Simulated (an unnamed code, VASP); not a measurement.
**Two plane-wave programs on Ge2W**

```
Ge W
1.0
    -1.66000    1.66000    4.09600
     1.66000   -1.66000    4.09600
     1.66000    1.66000   -4.09600
Ge W
2 1
Direct
  0.33330 0.33330 0.00000
  0.66670 0.66670 0.00000
  0.00000 0.00000 0.00000
```

Alike in both runs: task single point; functional PBE; k mesh 8 × 8 × 8; occupations gaussian, width 0.1 eV; no spin polarisation.

|  | VASP | unnamed code |
| --- | --- | --- |
| version | VASP 6.6.1 | unnamed code |
| potentials or method | VASP PAW PBE potentials, release 64 (Ge_d, W_sv) | scalar-relativistic, plane waves, PAW |
| plane-wave cutoff (eV) | 520 | 420 |
| valence electrons in the cell | 42 | 42 |

VASP gave:

| Property | Result |
| --- | --- |
| gap on the k mesh at the Fermi level (eV) | none |
| pressure (GPa) | 4.4 |
| largest component of the traceless stress (GPa) | 0.20 |
| rms of the force components (eV/Å) | 0.278 |

Problem. Which values does the unnamed code return?

Solution. gap on the k mesh at the Fermi level (eV): none; pressure (GPa): 4.2; largest component of the traceless stress (GPa): 0.18; rms of the force components (eV/Å): 0.280.

Atom by atom the forces differ by 0.001 eV/Å (rms over components). A gap of «none» marks a metal or a gap that the smearing closes.

Caveats: the cell's inner coordinates are idealised or old, which leaves forces on the atoms. The runs have no spin-orbit coupling, so splittings on W are missing.

Run times:

|  | VASP | unnamed code |
| --- | --- | --- |
| wall time | not given | 7.4 s |
| run on | 1 core | 1 thread |
| processor | Intel Xeon Platinum 8488C (Sapphire Rapids) | not recorded |
| launch command | `mpirun -np 1 vasp_std > vasp.out` | `dft run input.yaml --threads 1 --pin off --max-ram 1331MiB --backend cpu --events-out ev --progress --plain --runs-dir out` |

Each run was timed once on a shared host, so it is rough. A run may also have computed things that aren't shown. The unnamed code was a development build.
